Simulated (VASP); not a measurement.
Write the native input for VASP 6.6.1 that does the following.

| Item | Value |
| --- | --- |
| Task | single point |
| Functional | PBE |
| Potentials or basis | VASP PAW PBE potentials, release 64 (La, Br, Ga_d) |
| Cutoff | 520 eV |
| k mesh | 2 × 2 × 1 |
| Occupations | methfessel-paxton, width 0.15 eV |
| Spin | no spin polarisation |
| Dipole correction | no |
| Further INCAR settings | ALGO = Normal; EDIFF = 1e-07; NBANDS = 74 |

The structure of La5Ga2Br6 (a cell with a defect) lies in POSCAR:

```
La5Ga2Br6
1.0
    6.0289410000      0.0000000000      0.0000000000
    0.0000000000      6.0289410000      0.0000000000
    0.0000000000      0.0000000000     12.0578820000
La Br Ga
5 6 2
Direct
    0.4765551695      0.5287439370      0.0014069635
   -0.0337662949      0.5081701745      0.2572889667
    0.4690298014      0.0172735145      0.2674929975
    0.2440372198      0.5607391082      0.5956404284
    0.6276830375      0.0458526630      0.7479048145
    0.5183565406      0.0260050646      0.0020815430
   -0.0162608989      0.4793120384      0.0069863845
   -0.0273016439      0.0057041527      0.2204324109
    0.3988335597      0.0194201602      0.5185710061
   -0.1170965183      0.3235370855      0.4849796175
    0.1179051180     -0.0731330759      0.7663317654
    0.4598456014      0.5241758047      0.2538906916
    0.6315070922      0.5261247373      0.7553824129
```

The input as run:

INCAR

```
PREC = Accurate ; ENCUT = 520
EDIFF = 1E-7 ; ISMEAR = 1
SIGMA = 0.15 ; LREAL = F
LASPH = T ; NELM = 80
ALGO = Normal ; ISIF = 2
LWAVE = F ; LCHARG = F
GGA = PE ; NBANDS = 74
```

KPOINTS

```
regular mesh
0
Gamma
  2 2 1
```

Potentials or basis: VASP PAW PBE potentials, release 64 (La, Br, Ga_d).

Launch:

```sh
$ cat potpaw_PBE.64/La/POTCAR potpaw_PBE.64/Br/POTCAR potpaw_PBE.64/Ga_d/POTCAR > POTCAR
$ mpirun -np 1 vasp_std > vasp.out
```

It gave:

```json
{
 "Pressure": "0.2 GPa",
 "Largest force": "0.075 eV/Å",
 "Band gap on the k mesh": "none (metal or under the smearing width)"
}
```

Caveat: the k mesh is coarse (spacing up to 0.52 Å⁻¹), so the values aren't converged; an odd number of electrons without spin polarisation forces a metal; a magnetic or distorted state may lie lower.

It took 3.8 min on 1 thread of Intel(R) Xeon(R) 6975P-C (Granite Rapids), on a shared host, peak memory 0.54 GiB.
